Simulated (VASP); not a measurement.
# Gap, carriers and strain in CSO, part 10 of 11

Wanted: where the band edges of CSO lie, how heavy the carriers are and how strain moves the gap. The start is a computed cell from the Materials Project.

VASP 6.6.1, plane waves and PAW; the level of theory is named at each step.

So far. Step 20 (Bands of the strained cell): The path shows an indirect gap of 4.91 eV (valence top at M, conduction bottom between Γ and Y). The least direct gap is 4.98 eV. Step 22 (Bands of the strained cell): The run ends at a pressure of -0.08 GPa, with forces up to 0.0017 eV/Å.

## 24. Bands of the strained cell

Level of this step: PBEsol; plane waves and PAW (C, S, O) (VASP).

INCAR reads:

```
SYSTEM = CSO
PREC = Accurate
ENCUT = 520
EDIFF = 1E-06
NELM = 100
ISMEAR = 0
SIGMA = 0.02
LREAL = .FALSE.
ALGO = Normal
GGA = PS
NBANDS = 21
LORBIT = 11
LWAVE = .FALSE.
LCHARG = .FALSE.
KPAR = 4
ISIF = 2
```

POSCAR reads:

```
CSO
1.0
    2.6007160000     -3.6278610000      0.0000000000
    2.6007160000      3.6278610000      0.0000000000
   -0.9309900000      0.0000000000      4.1623311150
C S O
1 1 1
Direct
    0.5802889781      0.5802889781      0.2483680780
    0.3141340482      0.3141340482      0.9967285082
    0.7813879737      0.7813879737      0.4381824137
```

KPOINTS reads:

```
Automatic mesh
0
Gamma
8 8 8
0 0 0
```

KPOINTS_OPT reads:

```
Line mode
16
Line-mode
Reciprocal
  0.00000000   0.00000000   0.00000000 GAMMA
  0.37847676   0.37847676  -0.54599140 Y

  0.37847676   0.37847676  -0.54599140 Y
  0.43584673   0.43584673  -0.47703477 F

  0.43584673   0.43584673  -0.47703477 F
  0.32110680   0.32110680   0.38505196 H

  0.32110680   0.32110680   0.38505196 H
  0.00000000   0.00000000   0.50000000 Z

  0.00000000   0.00000000   0.50000000 Z
  0.50000000  -0.50000000   0.50000000 I

  0.50000000  -0.50000000   0.50000000 I
  0.56415327  -0.43584673   0.47703477 F1

  0.67889320  -0.32110680  -0.38505196 H1
  0.62152324  -0.37847676  -0.45400860 Y1

  0.62152324  -0.37847676  -0.45400860 Y1
  0.50000000  -0.50000000   0.00000000 X

  0.50000000  -0.50000000   0.00000000 X
  0.00000000   0.00000000   0.00000000 GAMMA

  0.00000000   0.00000000   0.00000000 GAMMA
  0.50000000   0.00000000  -0.50000000 N

  0.50000000   0.00000000   0.00000000 M
  0.00000000   0.00000000   0.00000000 GAMMA
```

Potentials, in the order of the species: C, S and O (PBE family, release 64).

Started as:

```console
$ mpirun -np 4 vasp_std
```

The log of the run:

```text
[... set-up lines as in an earlier step ...]
 entering main loop
       N       E                     dE             d eps       ncg     rms          rms(c)
DAV:   1     0.723706171538E+02    0.72371E+02   -0.66678E+03  6300   0.634E+02
DAV:   2    -0.161747808817E+02   -0.88545E+02   -0.83403E+02  8237   0.154E+02
DAV:   3    -0.217330377678E+02   -0.55583E+01   -0.55041E+01  7785   0.385E+01
DAV:   4    -0.217838290634E+02   -0.50791E-01   -0.50772E-01  7960   0.436E+00
[...]
DAV:  12    -0.205711380649E+02   -0.61959E-04   -0.34923E-05  7266   0.340E-02    0.118E-02
DAV:  13    -0.205711468918E+02   -0.88269E-05   -0.74095E-06  8000   0.142E-02    0.712E-03
DAV:  14    -0.205711474321E+02   -0.54030E-06   -0.33113E-07  6373   0.395E-03
   1 F= -.20571147E+02 E0= -.20571147E+02  d E =-.132740E-15
 Start KPOINTS_OPT (optional k-point list driver)
k-point batch [1-150\176]
       N       E                     dE             ncg
DAV:   1    -0.974332378503E+04   -0.75168E+05     6300
DAV:   2    -0.221929351448E+05   -0.12450E+05     8309
DAV:   3    -0.229902621542E+05   -0.79733E+03     7755
DAV:   4    -0.229974385991E+05   -0.71764E+01     7846
DAV:   5    -0.229975332603E+05   -0.94661E-01     7976
DAV:   6    -0.229975351168E+05   -0.18565E-02     8098
DAV:   7    -0.229975351608E+05   -0.44026E-04     7897
DAV:   8    -0.229975351617E+05   -0.96398E-06     5009
k-point batch [151-176\176]
       N       E                     dE             ncg
DAV:   1     0.536668964300E+05   -0.77689E+04     1092
DAV:   2     0.514232264364E+05   -0.22437E+04     1411
DAV:   3     0.512761527340E+05   -0.14707E+03     1350
DAV:   4     0.512747606332E+05   -0.13921E+01     1363
DAV:   5     0.512747422727E+05   -0.18360E-01     1373
DAV:   6     0.512747419214E+05   -0.35130E-03     1417
DAV:   7     0.512747419133E+05   -0.81208E-05     1372
DAV:   8     0.512747419131E+05   -0.17537E-06      900
```

Wall time 39 s (4 MPI ranks of Intel Xeon 6975P-C (Granite Rapids), shared host); peak memory 1.8 GiB.

From OUTCAR (step 24):

```text
  Total        0.0200205     -0.1109327     -0.0645441      0.0000000      0.0000000     -0.0251388
  in kB        0.4083907     -2.2628729     -1.3166094      0.0000000      0.0000000     -0.5127958
  external PRESSURE =      -1.0570305 kB  Pullay stress =       0.0000000 kB

 POSITION                                       TOTAL-FORCE (eV/Angst)
 -----------------------------------------------------------------------------------
      2.78711      0.00000      1.03379        -0.000147      0.000000      0.000589
      0.70600      0.00000      4.14871         0.000333      0.000000     -0.001190
      3.65639      0.00000      1.82386        -0.000186      0.000000      0.000601
 -----------------------------------------------------------------------------------
    total drift:                               -0.000467      0.000000     -0.000413

  FREE ENERGIE OF THE ION-ELECTRON SYSTEM (eV)
  ---------------------------------------------------
  free  energy   TOTEN  =       -20.5711474321 eV

  energy  without entropy=      -20.5711474321  energy(sigma->0) =      -20.57114743

[... 2 parts as in an earlier step ...]

[... 1 further part left out ...]
[key lines of the parts left out:]
E-fermi :  -2.7324
```

Electronic bands along the path, in eV, zero at the valence-band top; v1 is the highest filled band, c1 the lowest empty one:

| point | v4 | v3 | v2 | v1 | c1 | c2 | c3 | c4 |
| --- | --- | --- | --- | --- | --- | --- | --- | --- |
| Γ | -4.12 | -3.94 | -0.17 | -0.05 | 4.97 | 5.03 | 5.61 | 8.52 |
| 0.47 of the way | -4.23 | -4.02 | -0.16 | -0.10 | 5.03 | 5.16 | 6.97 | 8.40 |
| Y | -4.40 | -4.18 | -0.32 | -0.27 | 5.34 | 5.48 | 7.41 | 9.18 |
| 0.47 of the way | -4.40 | -4.28 | -0.38 | -0.35 | 5.46 | 5.61 | 7.59 | 9.17 |
| F | -4.41 | -4.35 | -0.42 | -0.42 | 5.58 | 5.72 | 7.77 | 9.17 |
| 0.47 of the way | -4.39 | -4.15 | -0.30 | -0.16 | 5.16 | 5.49 | 7.71 | 9.11 |
| H | -4.38 | -4.04 | -0.19 | -0.11 | 5.14 | 5.26 | 7.20 | 9.22 |
| 0.53 of the way | -4.26 | -4.22 | -0.20 | -0.05 | 5.15 | 5.43 | 7.69 | 8.55 |
| Z | -4.22 | -4.16 | -0.46 | 0.00 | 5.23 | 5.66 | 7.93 | 8.52 |
| 0.47 of the way | -4.28 | -4.27 | -0.46 | -0.20 | 5.41 | 5.74 | 8.11 | 8.62 |
| I | -4.42 | -4.34 | -0.49 | -0.44 | 5.63 | 5.78 | 7.84 | 9.13 |
| 0.47 of the way | -4.42 | -4.34 | -0.47 | -0.44 | 5.62 | 5.77 | 7.82 | 9.14 |
| F1 | -4.41 | -4.35 | -0.42 | -0.42 | 5.58 | 5.72 | 7.77 | 9.17 |
| jump to H1 | -4.38 | -4.04 | -0.19 | -0.11 | 5.14 | 5.26 | 7.20 | 9.22 |
| 0.47 of the way | -4.39 | -4.08 | -0.25 | -0.18 | 5.21 | 5.35 | 7.26 | 9.20 |
| Y1 | -4.40 | -4.18 | -0.32 | -0.27 | 5.34 | 5.48 | 7.41 | 9.18 |
| 0.47 of the way | -4.32 | -4.03 | -0.26 | -0.24 | 5.19 | 5.25 | 7.31 | 9.48 |
| X | -4.16 | -3.97 | -0.20 | -0.18 | 4.95 | 5.24 | 7.10 | 9.15 |
| 0.53 of the way | -4.13 | -3.94 | -0.18 | -0.14 | 4.98 | 5.03 | 6.58 | 8.44 |
| Γ | -4.12 | -3.94 | -0.17 | -0.05 | 4.97 | 5.03 | 5.61 | 8.52 |
| 0.47 of the way | -4.21 | -3.95 | -0.18 | -0.09 | 4.99 | 5.07 | 6.75 | 8.37 |
| N | -4.26 | -4.05 | -0.15 | -0.04 | 5.03 | 5.30 | 7.18 | 8.63 |
| jump to M | -4.27 | -4.15 | -0.38 | 0.00 | 5.14 | 5.49 | 7.96 | 8.63 |
| 0.53 of the way | -4.18 | -4.10 | -0.22 | -0.08 | 5.04 | 5.20 | 6.42 | 8.57 |
| Γ | -4.12 | -3.94 | -0.17 | -0.05 | 4.97 | 5.03 | 5.61 | 8.52 |

Of the projections kept (C, S, O), the largest for each band there; the rest of the weight can lie on other orbitals:

```
point      v4      v3      v2      v1      c1      c2      c3      c4
    Γ  O 0.64  S 0.47  S 0.72  S 0.70  C 0.42  C 0.46  S 0.66  C 0.47
    Y  O 0.61  S 0.49  S 0.66  S 0.64  C 0.51  C 0.54  S 0.48  S 0.40
    F  O 0.61  O 0.39  S 0.66  S 0.66  C 0.48  C 0.49  S 0.48  C 0.58
    H  O 0.61  S 0.47  S 0.66  S 0.63  C 0.55  C 0.58  S 0.49  S 0.54
    Z  O 0.45  O 0.63  S 0.67  S 0.70  C 0.47  C 0.47  S 0.62  C 0.46
    I  O 0.61  O 0.45  S 0.66  S 0.66  C 0.48  C 0.47  S 0.48  C 0.65
```

The path shows an indirect gap of 4.91 eV (valence top at Z, conduction bottom between Γ and Y). The least direct gap is 4.98 eV.

## 25. Deformation of the gap

This step: gap under strain, PBEsol; plane waves and PAW (VASP 6.6.1).

The slopes are differences of the gaps above.

No new run; the numbers come from the runs before.

Linear strain along the axis, or along all three; slopes differ where strain splits an edge or moves it to another point. Gap under strain:

```
     strain  gap at -0.5 % (eV)  gap unstrained (eV)  gap at +0.5 % (eV)  slope under compression (eV per unit strain)  slope under tension (eV per unit strain)
hydrostatic               4.884                4.904               4.924                                          3.92                                      3.98
    along x               4.896                4.904               4.912                                          1.48                                       1.6
    along y               4.901                4.904               4.908                                           0.6                                      0.76
    along z               4.895                4.904               4.913                                          1.68                                      1.76
```

## 26. Orbitals for bands with HSE06

This step: PBE; plane waves and PAW (C, S, O) (VASP 6.6.1).

The hybrid starts from PBE orbitals, which saves many expensive cycles.

INCAR reads:

```
SYSTEM = CSO
PREC = Accurate
ENCUT = 520
EDIFF = 1E-05
NELM = 100
ISMEAR = 0
SIGMA = 0.02
LREAL = .FALSE.
ALGO = Normal
GGA = PE
NBANDS = 14
LORBIT = 11
LWAVE = .TRUE.
LCHARG = .FALSE.
KPAR = 4
```

POSCAR reads:

```
CSO
1.0
    2.6007160000     -3.6278610000      0.0000000000
    2.6007160000      3.6278610000      0.0000000000
   -0.9309900000      0.0000000000      4.1416230000
C S O
1 1 1
Direct
    0.5803402995      0.5803402995      0.2484106748
    0.3135718326      0.3135718326      0.9962053842
    0.7818988679      0.7818988679      0.4386629410
```

KPOINTS reads:

```
Automatic mesh
0
Gamma
4 4 4
0 0 0
```

Started as:

```console
$ mpirun -np 4 vasp_std
```

The log of the run:

```text
[banner, memory and clock lines left out]
running    4 mpi-ranks, on    1 nodes
 distrk:  each k-point on    1 cores,    4 groups
 distr:  one band on    1 cores,    1 groups

 POSCAR found type information on POSCAR C S O
 POSCAR found :  3 types and       3 ions
 LDA part: xc-table for (Slater+PW92), standard interpolation
 POSCAR, INCAR and KPOINTS ok, starting setup
 FFT: planning ... GRIDC
 FFT: planning ... GRID_SOFT
 FFT: planning ... GRID
 WAVECAR not read
 entering main loop
       N       E                     dE             d eps       ncg     rms          rms(c)
DAV:   1     0.889779465817E+02    0.88978E+02   -0.70502E+03   672   0.943E+02
DAV:   2    -0.135116046955E+02   -0.10249E+03   -0.96104E+02   972   0.209E+02
DAV:   3    -0.210834635509E+02   -0.75719E+01   -0.75321E+01   768   0.624E+01
DAV:   4    -0.211706181257E+02   -0.87155E-01   -0.87114E-01   858   0.800E+00
DAV:   5    -0.211722659634E+02   -0.16478E-02   -0.16478E-02   804   0.104E+00    0.166E+01
DAV:   6    -0.200639311054E+02    0.11083E+01   -0.27529E+00   714   0.176E+01    0.835E+00
DAV:   7    -0.199049196809E+02    0.15901E+00   -0.34309E-01   828   0.728E+00    0.551E+00
DAV:   8    -0.198850304933E+02    0.19889E-01   -0.23061E-01   774   0.305E+00    0.970E-01
DAV:   9    -0.198790576669E+02    0.59728E-02   -0.11779E-02   834   0.114E+00    0.465E-01
DAV:  10    -0.198787855431E+02    0.27212E-03   -0.61617E-03   792   0.507E-01    0.147E-01
DAV:  11    -0.198787501073E+02    0.35436E-04   -0.21390E-04   786   0.134E-01    0.391E-02
DAV:  12    -0.198787784754E+02   -0.28368E-04   -0.35362E-05   762   0.488E-02    0.138E-02
DAV:  13    -0.198787855390E+02   -0.70636E-05   -0.51383E-06   600   0.185E-02
   1 F= -.19878786E+02 E0= -.19878786E+02  d E =-.133556E-18
 writing wavefunctions
```

Run time: 4.2 s. Hardware: 4 MPI ranks; peak memory 0.78 GiB; 12 s of CPU time.

OUTCAR, selected parts (step 26):

```text
   k-points           NKPTS =     24   k-points in BZ     NKDIM =     24   number of bands    NBANDS=     14

   NELECT =      16.0000    total number of electrons

 E-fermi :  -2.6731

 k-point     1 :       0.0000    0.0000    0.0000
  band No.  band energies     occupation
    ...
      4      -6.9610      2.00000
      5      -6.8896      2.00000
      6      -6.7572      2.00000
      7      -2.9564      2.00000
      8      -2.8446      2.00000
      9       2.1797      0.00000
     10       2.2223      0.00000
     11       2.8517      0.00000
     12       5.7203      0.00000
     13       8.5244      0.00000
    ...

  Total        0.4280706     -0.0048668      0.3113791      0.0000000      0.0000000      0.1819807
  in kB        8.7757014     -0.0997731      6.3834571      0.0000000      0.0000000      3.7307125
  external PRESSURE =       5.0197952 kB  Pullay stress =       0.0000000 kB

 POSITION                                       TOTAL-FORCE (eV/Angst)
 -----------------------------------------------------------------------------------
      2.78733      0.00000      1.02882        -0.046572      0.000000     -0.045171
      0.70357      0.00000      4.12591        -0.083893      0.000000     -0.073856
      3.65860      0.00000      1.81678         0.130464      0.000000      0.119027
 -----------------------------------------------------------------------------------
    total drift:                                0.000173     -0.000000      0.000121

  FREE ENERGIE OF THE ION-ELECTRON SYSTEM (eV)
  ---------------------------------------------------
  free  energy   TOTEN  =       -19.8787855390 eV

  energy  without entropy=      -19.8787855390  energy(sigma->0) =      -19.87878554

[... 6 parts as in an earlier step ...]

[... 10 further parts left out ...]
```

A gap read on the k-mesh alone can miss the band edges.

Numbers from this step:

```yaml
scf_cycles: 13
bands: 14
irreducible_k_points: 24
free_energy_toten: -19.88 eV
fermi_energy: -2.673 eV
pressure: 0.5020 GPa
valence_top_at_k: 0.5, 0, 0
conduction_bottom_at_k: 0.5, 0.5, 0
least_direct_gap_at_k: 0, 0, 0
gap_on_the_k_mesh: 4.949 eV
least_direct_gap_on_the_k_mesh: 5.024 eV
```

Force by atom:

```csv
atom,x (eV/Å),y (eV/Å),z (eV/Å),size
C1,-0.047,0.000,-0.045,0.065
S2,-0.084,0.000,-0.074,0.112
O3,0.130,0.000,0.119,0.177
```

At this level the gap is 4.95 eV on the k-mesh of the self-consistent run, which can miss the band edges.

(Continued in part 11 of 11.)

[Lines on the potential files, build, host, timing and source positions are cut from VASP's logs without a mark.]

[Logs are printed without paths, hosts, clocks, repeated set-up lines and the standing remarks that a program may print on its own settings, such as how far it seeks lower states.]

[Hosts, paths, dates, database ids (printed as entryN), source tags and the programs' standing remarks are cut or masked in the printed files.]

[In band tables of VASP the shares of atoms and orbitals are scaled to a sum of 1 inside the atoms' spheres.]
